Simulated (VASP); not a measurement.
**Co3Sn2S2: how cutoff and mesh change the moments**

How far do the magnetic moments of Co3Sn2S2 depend on cutoff and mesh? The starting structure is a measured crystal structure from the Crystallography Open Database. The reference starts from ferromagnetic moments.

Calculated with VASP 6.6.1; Kohn-Sham DFT with plane waves and PAW; PBEsol.

### 1. The starting structure

The structure is trigonal, space group R-3m (No. 166). Conventional cell: a = 5.357 Å, b = 5.357 Å, c = 13.127 Å, α = 90.00°, β = 90.00°, γ = 120.00°. Nearest to Sn lie 6 Co at 2.68 Å and 6 S at 3.16 Å. Nearest to Sn lie 6 Co at 2.68 Å and 2 S at 2.85 Å. Nearest to Co lie 2 S at 2.17 Å. Nearest to S lie 3 Co at 2.17 Å and 4 Sn at 2.85 to 3.16 Å. Farther neighbours and most contacts between anions are not listed.

### 2. Reference run

Input file INCAR:

```
SYSTEM = Co3Sn2S2
PREC = Accurate
ENCUT = 400
EDIFF = 1E-06
NELM = 150
ISMEAR = 1
SIGMA = 0.15
LREAL = .FALSE.
ALGO = Normal
GGA = PS
NBANDS = 45
ISPIN = 2
MAGMOM = 0 0 2 2 2 0 0
LMAXMIX = 4
LORBIT = 11
LWAVE = .FALSE.
LCHARG = .FALSE.
KPAR = 4
```

Input file POSCAR:

```
Co3Sn2S2
1.0
    2.6786950000      1.5465452793      4.3758000000
   -2.6786950000      1.5465452793      4.3758000000
    0.0000000000     -3.0930905587      4.3758000000
Sn Co S
2 3 2
Direct
    0.0000000000      0.0000000000      0.0000000000
    0.5000000000      0.5000000000      0.5000000000
    0.0000000000      0.5000000000      0.0000000000
    0.5000000000      0.0000000000      0.0000000000
    0.0000000000      0.0000000000      0.5000000000
    0.7170000000      0.7170000000      0.7170000000
    0.2830000000      0.2830000000      0.2830000000
```

Input file KPOINTS:

```
Automatic mesh
0
Gamma
8 8 8
0 0 0
```

The projector-augmented-wave data sets are Sn_d, Co and S (PBE family, release 64).

Run with:

```
$ mpirun -np 4 vasp_std
```

Log:

```text
[banner, memory and clock lines left out]
running    4 mpi-ranks, on    1 nodes
 distrk:  each k-point on    1 cores,    4 groups
 distr:  one band on    1 cores,    1 groups

 POSCAR found type information on POSCAR SnCoS
 POSCAR found :  3 types and       7 ions
|                                                                             |
|               ----> ADVICE to this user running VASP <----                  |
|                                                                             |
|     You enforced a specific xc type in the INCAR file but a different       |
|     [... a line on the potential file left out ...]
|     I HOPE YOU KNOW WHAT YOU ARE DOING!                                     |
|                                                                             |

 LDA part: xc-table for (Slater+PW92), standard interpolation
 POSCAR, INCAR and KPOINTS ok, starting setup
 FFT: planning ... GRIDC
 FFT: planning ... GRID_SOFT
 FFT: planning ... GRID
 WAVECAR not read
 entering main loop
       N       E                     dE             d eps       ncg     rms          rms(c)
DAV:   1     0.613499550858E+03    0.61350E+03   -0.24980E+04 11931   0.179E+03
DAV:   2     0.520020331160E+02   -0.56150E+03   -0.53618E+03 11700   0.482E+02
DAV:   3    -0.402380204035E+02   -0.92240E+02   -0.88019E+02 12566   0.184E+02
DAV:   4    -0.461088870555E+02   -0.58709E+01   -0.57710E+01 13646   0.486E+01
DAV:   5    -0.463019370983E+02   -0.19305E+00   -0.19284E+00 15099   0.852E+00    0.241E+01
DAV:   6    -0.537815723269E+02   -0.74796E+01   -0.53758E+01 13394   0.840E+01    0.300E+01
DAV:   7    -0.434091975922E+02    0.10372E+02   -0.26371E+01 13536   0.717E+01    0.761E+00
DAV:   8    -0.435395206684E+02   -0.13032E+00   -0.35724E+00 14179   0.101E+01    0.384E+00
DAV:   9    -0.435037043519E+02    0.35816E-01   -0.36778E-01 13860   0.587E+00    0.166E+00
DAV:  10    -0.435033683769E+02    0.33598E-03   -0.32840E-02 15458   0.125E+00    0.988E-01
DAV:  11    -0.435053846560E+02   -0.20163E-02   -0.10285E-02 16811   0.801E-01    0.478E-01
DAV:  12    -0.435062598072E+02   -0.87515E-03   -0.32471E-03 15995   0.461E-01    0.183E-01
DAV:  13    -0.435063575956E+02   -0.97788E-04   -0.45522E-04 14753   0.128E-01    0.795E-02
DAV:  14    -0.435063607306E+02   -0.31350E-05   -0.38957E-05 15036   0.409E-02    0.361E-02
DAV:  15    -0.435063614644E+02   -0.73377E-06   -0.13619E-05 14051   0.295E-02    0.103E-02
DAV:  16    -0.435063617724E+02   -0.30805E-06   -0.15111E-06  8039   0.849E-03
   1 F= -.43506362E+02 E0= -.43508665E+02  d E =0.690849E-02  mag=     0.9969
```

The job ended after 3.1 min (4 MPI ranks of Intel Xeon Platinum 8488C (Sapphire Rapids), shared host; peak memory 1.9 GiB).

The logs omit lines about the potential files and the build; timing stands in the text.

Parts of OUTCAR (step 2):

```text
ion  position               nearest neighbor table
   1  0.000  0.000  0.000-   3 2.68   4 2.68   3 2.68   4 2.68   5 2.68   5 2.68   6 3.16   7 3.16
                             6 3.16   7 3.16   6 3.16   7 3.16
   2  0.500  0.500  0.500-   5 2.68   5 2.68   4 2.68   3 2.68   3 2.68   4 2.68   6 2.85   7 2.85

  LATTYP: Found a trigonal (rhomboedric) cell.
 ALAT       =     5.3586224763
 COS(alpha) =     0.5002299723

 Subroutine GETGRP returns: Found 12 space group operations
 (whereof 12 operations were pure point group operations)

The static configuration has the point symmetry D_3d.

 Found     65 irreducible k-points:

   k-points           NKPTS =     65   k-points in BZ     NKDIM =     65   number of bands    NBANDS=     45

   dimension x,y,z NGX =    36 NGY =   36 NGZ =   36
   dimension x,y,z NGXF=    72 NGYF=   72 NGZF=   72

   ENCUT  =  400.0 eV  29.40 Ry    5.42 a.u.   8.74  8.74  8.74*2*pi/ulx,y,z

   NELECT =      67.0000    total number of electrons

 k-points in reciprocal lattice and weights: Automatic mesh
   0.00000000  0.00000000  0.00000000       0.002
   0.12500000  0.00000000  0.00000000       0.012
   0.25000000  0.00000000  0.00000000       0.012
   0.37500000  0.00000000  0.00000000       0.012
   0.50000000  0.00000000  0.00000000       0.006
   0.12500000  0.12500000  0.00000000       0.012
   0.25000000  0.12500000  0.00000000       0.023
   0.37500000  0.12500000  0.00000000       0.023
   0.50000000  0.12500000  0.00000000       0.023
[...]
-0.37500000  0.50000000  0.37500000       0.012
   0.50000000  0.50000000  0.50000000       0.002

 average (electrostatic) potential at core
       1 -97.3326       2 -97.2233       3 -78.5930       4 -78.5930       5 -78.5930
       6 -83.0260       7 -83.0260

 E-fermi :   9.6067

 spin component 1
 k-point     1 :       0.0000    0.0000    0.0000
  band No.  band energies     occupation
    ...
     32       8.6768      1.00000
     33       8.6768      1.00000
     34       9.2896      1.00543
     35       9.5802      0.64696
     36       9.5802      0.64696
     37       9.7110      0.04171
     38      10.2206     -0.00000
     39      12.9740      0.00000
     40      12.9740      0.00000
     41      13.4211      0.00000
    ...

 k-point     2 :       0.1250    0.0000    0.0000
  band No.  band energies     occupation
    ...
     31       8.6127      1.00000
     32       8.7086      1.00000
     33       8.7193      1.00000
     34       9.3410      1.01557
     35       9.5897      0.59513
     36       9.6417      0.30806
     37      10.0593     -0.00008
     38      10.3298     -0.00000
     39      12.6256      0.00000
     40      12.7553      0.00000
    ...

 k-point     3 :       0.2500    0.0000    0.0000
  band No.  band energies     occupation
    ...
     31       8.5846      1.00000
     32       8.7032      1.00000
     33       8.8052      1.00000
     34       9.5256      0.89149
     35       9.5324      0.86735
     36       9.8677     -0.01684
     37      10.4620     -0.00000
     38      11.0807     -0.00000
     39      12.1816     -0.00000
     40      12.4511     -0.00000
    ...

 k-point     4 :       0.3750    0.0000    0.0000
  band No.  band energies     occupation
    ...
     30       8.5356      1.00000
     31       8.6106      1.00000
     32       8.6272      1.00000
     33       8.9945      1.00000
     34       9.4794      1.00150
     35       9.7098      0.04460
     36      10.2774     -0.00000
     37      10.3893     -0.00000
     38      11.9581     -0.00000
     39      11.9719     -0.00000
    ...

 k-point     5 :       0.5000    0.0000    0.0000
  band No.  band energies     occupation
    ...
     30       8.4819      1.00000
     31       8.5856      1.00000
     32       8.6712      1.00000
     33       9.1545      1.00009
     34       9.6004      0.53545
     35       9.7659     -0.03040
     36      10.0132     -0.00043
     37      10.9352     -0.00000
     38      11.4578     -0.00000
     39      11.9253     -0.00000
    ...

 k-point     6 :       0.1250    0.1250    0.0000
  band No.  band energies     occupation
    ...
     30       8.2737      1.00000
     31       8.6124      1.00000
     32       8.6950      1.00000
     33       8.7222      1.00000
     34       9.3134      1.00922
     35       9.6955      0.08354
     36       9.7766     -0.03400
     37      10.0104     -0.00047
     38      10.4493     -0.00000
     39      12.3811     -0.00000
    ...

  Total       -3.6144708     -3.6144708     -4.1671918      0.0000000      0.0000000      0.0000000
  in kB      -53.2427745    -53.2427745    -61.3846024      0.0000000      0.0000000      0.0000000
  external PRESSURE =     -55.9567171 kB  Pullay stress =       0.0000000 kB

  energy-cutoff  :      400.00
  volume of cell :      108.77
      direct lattice vectors                 reciprocal lattice vectors
     2.678695000  1.546545279  4.375800000     0.186658056  0.107767079  0.076176547
    -2.678695000  1.546545279  4.375800000    -0.186658056  0.107767079  0.076176547
     0.000000000 -3.093090559  4.375800000     0.000000000 -0.215534157  0.076176547

 POSITION                                       TOTAL-FORCE (eV/Angst)
 -----------------------------------------------------------------------------------
      0.00000      0.00000      0.00000         0.000000     -0.000000      0.000000
      0.00000     -0.00000      6.56370         0.000000     -0.000000     -0.000000
     -1.33935      0.77327      2.18790         0.000000     -0.000000     -0.000000
      1.33935      0.77327      2.18790        -0.000000     -0.000000      0.000000
      0.00000     -1.54655      2.18790        -0.000000     -0.000000      0.000000
      0.00000     -0.00000      9.41235         0.000000     -0.000000      0.769528
      0.00000     -0.00000      3.71505         0.000000      0.000000     -0.769528
 -----------------------------------------------------------------------------------
    total drift:                               -0.000000      0.000000      0.000000

  FREE ENERGIE OF THE ION-ELECTRON SYSTEM (eV)
  ---------------------------------------------------
  free  energy   TOTEN  =       -43.5063617724 eV

  energy  without entropy=      -43.5132702613  energy(sigma->0) =      -43.50866460

 total charge
# of ion       s       p       d       tot
------------------------------------------
    1        1.166   1.029  10.039  12.233
    2        1.172   1.049  10.046  12.266
    3        0.403   0.530   7.488   8.421
    4        0.403   0.530   7.488   8.421
    5        0.403   0.530   7.488   8.421
    6        1.337   2.318   0.000   3.655
    7        1.337   2.318   0.000   3.655
--------------------------------------------------
tot          6.221   8.304  42.549  57.075

 magnetization (x)
# of ion       s       p       d       tot
------------------------------------------
    1        0.007  -0.020  -0.004  -0.017
    2        0.018  -0.024  -0.003  -0.009
    3       -0.000  -0.005   0.346   0.341
    4       -0.000  -0.005   0.346   0.341
    5       -0.000  -0.005   0.346   0.341
    6       -0.001   0.011   0.000   0.011
    7       -0.001   0.011   0.000   0.011
--------------------------------------------------
tot          0.022  -0.038   1.032   1.017

[... 6 further parts left out ...]
```

The PAW data sets were made with PBE, which is usual practice but a small mismatch for other functionals. At this level the cell is under a tension of 5.6 GPa, so at these settings it is away from equilibrium.

Reference: the moments inside the Co spheres have a mean size of 0.34 μB, and the cell carries 1.00 μB, with no gap.

### 3. Run with a 4×4×4 mesh

Against step 2 the input has a 4×4×4 mesh.

INCAR is that of step 2.

POSCAR is that of step 2.

Input file KPOINTS:

```
Automatic mesh
0
Gamma
4 4 4
0 0 0
```

Run with:

```
$ mpirun -np 4 vasp_std
```

Log:

```text
[banner, memory and clock lines left out]
running    4 mpi-ranks, on    1 nodes
[...]
[... a notice as in an earlier step ...]

 LDA part: xc-table for (Slater+PW92), standard interpolation
 POSCAR, INCAR and KPOINTS ok, starting setup
[...]
entering main loop
       N       E                     dE             d eps       ncg     rms          rms(c)
DAV:   1     0.609597128690E+03    0.60960E+03   -0.24903E+04  2402   0.178E+03
DAV:   2     0.504920561489E+02   -0.55911E+03   -0.53438E+03  2340   0.480E+02
DAV:   3    -0.404507702911E+02   -0.90943E+02   -0.87010E+02  2536   0.183E+02
DAV:   4    -0.461295954088E+02   -0.56788E+01   -0.55935E+01  2750   0.481E+01
[...]
DAV:  15    -0.434878036548E+02   -0.77529E-04   -0.52102E-04  3297   0.168E-01    0.330E-02
DAV:  16    -0.434878172350E+02   -0.13580E-04   -0.58664E-05  2315   0.564E-02    0.171E-02
DAV:  17    -0.434878173279E+02   -0.92909E-07   -0.19418E-06  1993   0.103E-02
   1 F= -.43487817E+02 E0= -.43488079E+02  d E =0.784481E-03  mag=     0.9513
```

Run time: 56 s. Hardware: 4 MPI ranks; peak memory 1.1 GiB.

OUTCAR, selected parts (step 3):

```text
  Total       -3.6198509     -3.6198509     -4.2460506     -0.0000000      0.0000000     -0.0000000
  in kB      -53.3220263    -53.3220263    -62.5462282     -0.0000000      0.0000000     -0.0000000
  external PRESSURE =     -56.3967603 kB  Pullay stress =       0.0000000 kB

 POSITION                                       TOTAL-FORCE (eV/Angst)
 -----------------------------------------------------------------------------------
      0.00000      0.00000      0.00000        -0.000000      0.000000     -0.000000
      0.00000     -0.00000      6.56370        -0.000000      0.000000     -0.000000
     -1.33935      0.77327      2.18790         0.000000      0.000000     -0.000000
      1.33935      0.77327      2.18790         0.000000      0.000000     -0.000000
      0.00000     -1.54655      2.18790         0.000000      0.000000     -0.000000
      0.00000     -0.00000      9.41235        -0.000000     -0.000000      0.782819
      0.00000     -0.00000      3.71505        -0.000000      0.000000     -0.782819
 -----------------------------------------------------------------------------------
    total drift:                               -0.000000      0.000000      0.000000

  FREE ENERGIE OF THE ION-ELECTRON SYSTEM (eV)
  ---------------------------------------------------
  free  energy   TOTEN  =       -43.4878173279 eV

  energy  without entropy=      -43.4886018088  energy(sigma->0) =      -43.48807882

 magnetization (x)
# of ion       s       p       d       tot
------------------------------------------
    1        0.006  -0.017  -0.004  -0.015
    2        0.016  -0.022  -0.003  -0.009
    3        0.000  -0.005   0.328   0.323
    4        0.000  -0.005   0.328   0.323
    5        0.000  -0.005   0.328   0.323
    6       -0.000   0.012   0.000   0.011
    7       -0.000   0.012   0.000   0.011
--------------------------------------------------
tot          0.021  -0.031   0.979   0.969

[... 1 part as in an earlier step ...]

[... 2 further parts left out ...]
[key lines of the parts left out:]
E-fermi :   9.6159
```

A 4×4×4 mesh: the moments inside the Co spheres have a mean size of 0.32 μB, and the cell carries 0.95 μB, with no gap.

### 4. Run with a 10×10×10 mesh

Against step 2 the input has a 10×10×10 mesh.

INCAR is that of step 3.

POSCAR is that of step 3.

Input file KPOINTS:

```
Automatic mesh
0
Gamma
10 10 10
0 0 0
```

Run with:

```
$ mpirun -np 4 vasp_std
```

Log:

```text
[... set-up lines as in an earlier step ...]
 entering main loop
       N       E                     dE             d eps       ncg     rms          rms(c)
DAV:   1     0.613577096709E+03    0.61358E+03   -0.24915E+04 21256   0.179E+03
DAV:   2     0.518511976392E+02   -0.56173E+03   -0.53611E+03 20880   0.482E+02
DAV:   3    -0.402869894730E+02   -0.92138E+02   -0.87999E+02 22408   0.184E+02
DAV:   4    -0.461087690281E+02   -0.58218E+01   -0.57234E+01 24388   0.485E+01
[...]
DAV:  14    -0.435068130978E+02   -0.18657E-05   -0.36851E-05 27152   0.391E-02    0.349E-02
DAV:  15    -0.435068136799E+02   -0.58209E-06   -0.12442E-05 24780   0.282E-02    0.101E-02
DAV:  16    -0.435068139938E+02   -0.31393E-06   -0.13685E-06 13917   0.834E-03
   1 F= -.43506814E+02 E0= -.43509500E+02  d E =0.805701E-02  mag=     0.9965
```

It took 5.5 min on 4 MPI ranks; peak memory 2.6 GiB.

[end of part 1 of 2]

[Lines on the potential files, build, host, timing and source positions are cut from VASP's logs without a mark.]

[Logs are printed without paths, hosts, clocks, repeated set-up lines and the standing remarks that a program may print on its own settings, such as how far it seeks lower states.]

[Hosts, paths, dates, database ids (printed as entryN), source tags and the programs' standing remarks are cut or masked in the printed files.]
